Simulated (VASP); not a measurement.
# YbSn (P4/mmm) in VASP: further runs

Aim: see how the results for YbSn move with the level of theory and the settings. Levels: PBEsol, LDA, BLYP. Tasks: single point.

Program: VASP 6.6.1. These are calculated values, not measurements. Logs are shortened: lines on timing, memory, paths and dates and some standing lists are left out, and cuts for length are marked.

## 1. The cell of the first run

It takes space group P4/mmm (No. 123, tetragonal). Conventional cell: a = 3.507 Å, b = 3.507 Å, c = 4.400 Å, α = 90.00°, β = 90.00°, γ = 90.00°. Yb (site symmetry 4/mmm) has 8 Sn at 3.32 Å and 6 Yb at 3.51 to 4.40 Å within 4.4 Å. Sn (site symmetry 4/mmm) has 8 Yb at 3.32 Å and 6 Sn at 3.51 to 4.40 Å within 4.4 Å.

## 2. Single point, PBEsol

File INCAR:

```
PREC     = Accurate       # precision mode
ENCUT    = 600            # plane-wave cutoff, eV
EDIFF    = 1E-6           # SCF threshold, eV
ISMEAR   = 1              # smearing method
SIGMA    = 0.05           # smearing width, eV
LREAL    = False          # projectors in reciprocal space
LASPH    = True           # aspherical terms in the spheres
NELM     = 200            # most SCF steps
ALGO     = Normal         # electronic algorithm
ISIF     = 2              # what is computed and relaxed
LWAVE    = False          # write WAVECAR
LCHARG   = True           # write CHGCAR
GGA      = PS             # functional
LELF     = True           # ELF
LVHAR    = True         
NBANDS   = 26             # bands
GGA_COMPAT= False        
LMAXMIX  = 6              # l up to which the mixer works
```

File KPOINTS:

```
Automatic mesh
0
Gamma
  8 8 6
```

File POSCAR:

```
YbSn
1.0
    3.5072496300      0.0000000000      0.0000000000
    0.0000000000      3.5072496300      0.0000000000
    0.0000000000      0.0000000000      4.4000000000
Yb Sn
1 1
Direct
    0.5000000000      0.5000000000      0.5000000000
    0.0000000000      0.0000000000      0.0000000000
```

Potentials or basis: VASP PAW PBE potentials, release 64 (Yb, Sn_d).

On the command line:

```
cat potpaw_PBE.64/Yb/POTCAR potpaw_PBE.64/Sn_d/POTCAR > POTCAR
mpirun -np 1 vasp_std > vasp.out
```

OUTCAR:

```text
PREC = Accurate
   ENCUT = 600
   EDIFF = 1E-6
   ISMEAR = 1
   LREAL = False
   LASPH = True
   NELM = 200
   ISIF = 2
   GGA = PS

 ion  position               nearest neighbor table
   1  0.500  0.500  0.500-   2 3.32   2 3.32   2 3.32   2 3.32   2 3.32   2 3.32   2 3.32   2 3.32

   2  0.000  0.000  0.000-   1 3.32   1 3.32   1 3.32   1 3.32   1 3.32   1 3.32   1 3.32   1 3.32

  LATTYP: Found a simple tetragonal cell.
 ALAT       =     3.5072496300
 C/A-ratio  =     1.2545442909

  Lattice vectors:

 A1 = (   3.5072496300,   0.0000000000,   0.0000000000)
 A2 = (   0.0000000000,   3.5072496300,   0.0000000000)
 A3 = (   0.0000000000,   0.0000000000,   4.4000000000)

Analysis of symmetry for initial positions (statically):
=====================================================================
 Subroutine PRICEL returns:
 Original cell was already a primitive cell.

 Routine SETGRP: Setting up the symmetry group for a
 simple tetragonal supercell.

 Subroutine GETGRP returns: Found 16 space group operations
 (whereof 16 operations were pure point group operations)
 out of a pool of 16 trial point group operations.

The static configuration has the point symmetry D_4h.

Analysis of symmetry for dynamics (positions and initial velocities):
=====================================================================
 Subroutine PRICEL returns:
 Original cell was already a primitive cell.

 Routine SETGRP: Setting up the symmetry group for a
 simple tetragonal supercell.

 Subroutine GETGRP returns: Found 16 space group operations
 (whereof 16 operations were pure point group operations)
 out of a pool of 16 trial point group operations.

The dynamic configuration has the point symmetry D_4h.

 Subroutine INISYM returns: Found 16 space group operations
 (whereof 16 operations are pure point group operations),
 and found     1 'primitive' translations

----------------------------------------------------------------------------------------

                                     Primitive cell

  volume of cell :      54.1235

  direct lattice vectors                    reciprocal lattice vectors
[... 79 lines left out ...]
   ISTART =      0    job   : 0-new  1-cont  2-samecut
   ICHARG =      2    charge: 1-file 2-atom 10-const
   ISPIN  =      1    spin polarized calculation?
   LNONCOLLINEAR =      F non collinear calculations
   LSORBIT =      F    spin-orbit coupling
   LASPH  =      T    aspherical Exc in radial PAW
   ENCUT  =  600.0 eV  44.10 Ry    6.64 a.u.   7.00  7.00  8.79*2*pi/ulx,y,z
   NELM   =    200;   NELMIN=  2; NELMDL= -5     # of ELM steps
   EDIFF  = 0.1E-05   stopping-criterion for ELM
   LREAL  =      F    real-space projection
   EDIFFG = 0.1E-04   stopping-criterion for IOM
   NSW    =      0    number of steps for IOM
   IBRION =     -1    ionic relax: 0-MD 1-quasi-New 2-CG
   NFREE  =      0    steps in history (QN), initial steepest desc. (CG)
   ISIF   =      2    stress and relaxation
   ISYM   =      2    0-nonsym 1-usesym 2-fastsym
   POTIM  = 0.5000    time-step for ionic-motion
   TEBEG  =    0.0;   TEEND  =   0.0 temperature during run
   PSTRESS=    0.0 pullay stress
   NELECT =      38.0000    total number of electrons
   NUPDOWN=      -1.0000    fix difference up-down
   EMIN   =  10.00;   EMAX   =-10.00  energy-range for DOS
   EFERMI =   0.00;   METHOD = LEGACY
   ISMEAR =     1;   SIGMA  =   0.05  broadening in eV -4-tet -1-fermi 0-gaus
   EFERMI_NEDOS =   21; number of points for ismear=-14 and -15
   IALGO  =     38    algorithm
   IMIX   =      4    mixing-type and parameters
     AMIX     =   0.40;   BMIX     =  1.00
     AMIX_MAG =   1.60;   BMIX_MAG =  1.00
  volume/ion in A,a.u.               =      27.06       182.62
  Fermi-wavevector in a.u.,A,eV,Ry     =   1.455037  2.749621 28.805336  2.117132
  Thomas-Fermi vector in A             =   2.572118
   LORBIT       =      0    0 simple, 1 ext, 2 COOP (PROOUT), +10 PAW based schemes
   GGA     = PS    functional components
   LHFCALC =     F    Hartree Fock is set to
   AEXX    =    0.0000 exact exchange contribution
   IVDW    =     0    specifies the selected vdW correction
   LEPSILON=     F    determine dielectric tensor
   LRPA    =     F    only Hartree local field effects (RPA)
 non-spin polarized calculation
 Methfessel and Paxton  Order N= 1 SIGMA  =   0.05
  energy-cutoff  :      600.00
  volume of cell :       54.12
 maximum number of plane-waves:      1828
   NGX = 15   NGY = 15   NGZ = 17

 number of electron      38.0000001 magnetization

 Free energy of the ion-electron system (eV)
  ---------------------------------------------------
  ext. energy  EPLUGINS =         0.00000000
  ---------------------------------------------------
  free energy    TOTEN  =        -9.54063564 eV

  energy without entropy =       -9.54017122  energy(sigma->0) =       -9.54048083

 E-fermi :   5.2377     XC(G=0): -10.6962

 val. band max:        5.2281244584   @ k =   0.5000   0.2500   0.0000
 cond. band min:       5.2480316201   @ k =   0.3750   0.2500   0.0000
 fundamental gap:      0.0199071617
 Fermi energy:         5.2376627042

 k-point     1 :       0.0000    0.0000    0.0000
  band No.  band energies     occupation
      1     -46.4427      2.00000
      2     -18.7725      2.00000
      3     -18.6601      2.00000
      4     -18.6601      2.00000
      5     -15.9022      2.00000
      6     -15.8083      2.00000
[... 685 lines left out ...]
     25      11.7562      0.00000
     26      12.8242      0.00000

 [... further k-points ...]

------------------------ aborting loop because EDIFF is reached ----------------------------------------

  FORCE on cell =-STRESS in cart. coord.  units (eV):
  Direction    XX          YY          ZZ          XY          YZ          ZX
  --------------------------------------------------------------------------------------
  -------------------------------------------------------------------------------------
  Total       -0.9947313     -0.9947313     -0.3304373      0.0000000      0.0000000      0.0000000
  in kB      -29.4462721    -29.4462721     -9.7816844      0.0000000      0.0000000      0.0000000
  external PRESSURE =     -22.8914095 kB  Pullay stress =       0.0000000 kB

 VOLUME and BASIS-vectors are now :
 -----------------------------------------------------------------------------
  energy-cutoff  :      600.00
  volume of cell :       54.12
      direct lattice vectors                 reciprocal lattice vectors
     3.507249630  0.000000000  0.000000000     0.285123702  0.000000000  0.000000000
     0.000000000  3.507249630  0.000000000     0.000000000  0.285123702  0.000000000
     0.000000000  0.000000000  4.400000000     0.000000000  0.000000000  0.227272727

 POSITION                                       TOTAL-FORCE (eV/Angst)
 -----------------------------------------------------------------------------------
      1.75362      1.75362      2.20000         0.000000      0.000000      0.000000
      0.00000      0.00000      0.00000         0.000000      0.000000      0.000000
 -----------------------------------------------------------------------------------
    total drift:                                0.000000      0.000000      0.000000

  FREE ENERGIE OF THE ION-ELECTRON SYSTEM (eV)
  ---------------------------------------------------
  free  energy   TOTEN  =        -9.5406356404 eV

  energy  without entropy=       -9.5401712183  energy(sigma->0) =       -9.54048083
```

OSZICAR:

```text
N       E                     dE             d eps       ncg     rms          rms(c)
[... 15 lines left out ...]
DAV:  16    -0.954137674017E+01    0.31890E-02   -0.30859E-03  5400   0.204E+00    0.107E+00
DAV:  17    -0.954087034864E+01    0.50639E-03   -0.83392E-04  6030   0.693E-01    0.875E-01
DAV:  18    -0.954086280010E+01    0.75485E-05   -0.14466E-04  5246   0.678E-02    0.876E-01
DAV:  19    -0.954085135169E+01    0.11448E-04   -0.57152E-06  4800   0.326E-02    0.869E-01
DAV:  20    -0.954066814845E+01    0.18320E-03   -0.15191E-04  4538   0.467E-01    0.374E-01
DAV:  21    -0.954063337059E+01    0.34778E-04   -0.13701E-04  5452   0.407E-01    0.190E-01
DAV:  22    -0.954063635866E+01   -0.29881E-05   -0.21081E-05  4936   0.287E-02    0.235E-01
DAV:  23    -0.954063564037E+01    0.71829E-06   -0.74895E-07  2836   0.209E-02
   1 F= -.95406356E+01 E0= -.95404808E+01  d E =-.464422E-03
```

It took 1.9 min on 1 thread of Intel Xeon (Emerald Rapids), shared host; peak memory 0.27 GiB.

What came out:

- Free energy: -9.5406 eV
- Pressure: -2.3 GPa
- Band gap on the k mesh: zero (bands 19 and 20 overlap by 1.28 eV)

Levels at points of the mesh, in eV from the Fermi level:
```csv
k point,band 15,band 16,band 17,band 18,band 19,band 20,band 21,band 22,band 23,band 24
"(0.00, 0.00, 0.00)",-0.45,-0.42,-0.42,-0.42,0.06,0.64,3.18,3.18,4.67,4.74
"(0.50, 0.00, 0.00)",-0.45,-0.45,-0.39,-0.36,-0.36,1.11,2.22,4.44,5.14,5.97
"(0.50, 0.50, 0.00)",-0.45,-0.37,-0.35,-0.30,-0.30,0.21,1.94,1.94,2.57,2.78
"(0.00, 0.00, 0.50)",-0.44,-0.42,-0.37,-0.37,0.93,1.70,1.70,3.45,6.12,6.64
"(0.50, 0.00, 0.50)",-0.46,-0.44,-0.43,-0.38,-0.36,-0.35,3.63,4.28,4.35,5.02
"(0.50, 0.50, 0.50)",-0.45,-0.40,-0.40,-0.39,-0.37,-0.35,3.09,3.69,3.69,4.31
```

Caveat: the PAW data sets were made with another functional, which shifts forces and pressure a little; spin-orbit coupling is left out, which moves the levels of the heavy elements.

## 3. Single point, LDA

File INCAR:

```
SYSTEM = YbSn
PREC = Accurate ; ENCUT = 600
EDIFF = 1E-6 ; ISMEAR = 1
SIGMA = 0.05 ; LREAL = .FALSE.
LASPH = .TRUE. ; NELM = 200
ALGO = Normal ; ISIF = 2
LWAVE = .FALSE. ; LCHARG = .FALSE.
GGA = CA ; NBANDS = 26
GGA_COMPAT = .FALSE. ; LMAXMIX = 6
```

File KPOINTS:

```
regular mesh
0
G
  8 8 6
  0 0 0
```

POSCAR is that of step 2.

Potentials or basis: VASP PAW PBE potentials, release 64 (Yb, Sn_d).

On the command line:

```
cat potpaw_PBE.64/Yb/POTCAR potpaw_PBE.64/Sn_d/POTCAR > POTCAR
mpirun -np 1 vasp_std > vasp.out
```

OUTCAR:

```text
SYSTEM = YbSn
   PREC = Accurate
   ENCUT = 600
   EDIFF = 1E-6
   ISMEAR = 1
   LREAL = .FALSE.
   LASPH = .TRUE.
   NELM = 200
   ISIF = 2
   GGA = CA

 ion  position               nearest neighbor table
   1  0.500  0.500  0.500-   2 3.32   2 3.32   2 3.32   2 3.32   2 3.32   2 3.32   2 3.32   2 3.32

   2  0.000  0.000  0.000-   1 3.32   1 3.32   1 3.32   1 3.32   1 3.32   1 3.32   1 3.32   1 3.32

  LATTYP: Found a simple tetragonal cell.
 ALAT       =     3.5072496300
 C/A-ratio  =     1.2545442909

  Lattice vectors:

[... 884 lines left out ...]

  FORCE on cell =-STRESS in cart. coord.  units (eV):
  Direction    XX          YY          ZZ          XY          YZ          ZX
  --------------------------------------------------------------------------------------
  -------------------------------------------------------------------------------------
  Total       -1.6975304     -1.6975304     -1.1211440      0.0000000     -0.0000000      0.0000000
  in kB      -50.2506986    -50.2506986    -33.1883710      0.0000000     -0.0000000      0.0000000
  external PRESSURE =     -44.5632561 kB  Pullay stress =       0.0000000 kB

 VOLUME and BASIS-vectors are now :
 -----------------------------------------------------------------------------
  energy-cutoff  :      600.00
  volume of cell :       54.12
      direct lattice vectors                 reciprocal lattice vectors
     3.507249630  0.000000000  0.000000000     0.285123702  0.000000000  0.000000000
     0.000000000  3.507249630  0.000000000     0.000000000  0.285123702  0.000000000
     0.000000000  0.000000000  4.400000000     0.000000000  0.000000000  0.227272727

 POSITION                                       TOTAL-FORCE (eV/Angst)
 -----------------------------------------------------------------------------------
      1.75362      1.75362      2.20000         0.000000      0.000000      0.000000
      0.00000      0.00000      0.00000         0.000000      0.000000      0.000000
 -----------------------------------------------------------------------------------
    total drift:                                0.000000      0.000000      0.000000

  FREE ENERGIE OF THE ION-ELECTRON SYSTEM (eV)
  ---------------------------------------------------
  free  energy   TOTEN  =       -10.0769762071 eV

  energy  without entropy=      -10.0766179039  energy(sigma->0) =      -10.07685677
```

It took 89 s on 1 thread of Intel Xeon (Emerald Rapids), shared host; peak memory 0.25 GiB.

What came out:

```
Free energy            : -10.0770 eV
Pressure               : -4.5 GPa
Band gap on the k mesh : zero (bands 19 and 20 overlap by 1.26 eV)
```

Stress tensor (GPa, compression positive):
```
-5.03  0.00  0.00
 0.00 -5.03  0.00
 0.00  0.00 -3.32
```

Caveat: the cell stands under tension; the PAW data sets were made with another functional, which shifts forces and pressure a little; spin-orbit coupling is left out, which moves the levels of the heavy elements. Spin polarisation is off, so any magnetic state and its effect on volume and gap are missing.

(Part 1 of 2 ends here.)

The gap in the log of VASP goes by the Fermi energy; the results here count the filled bands.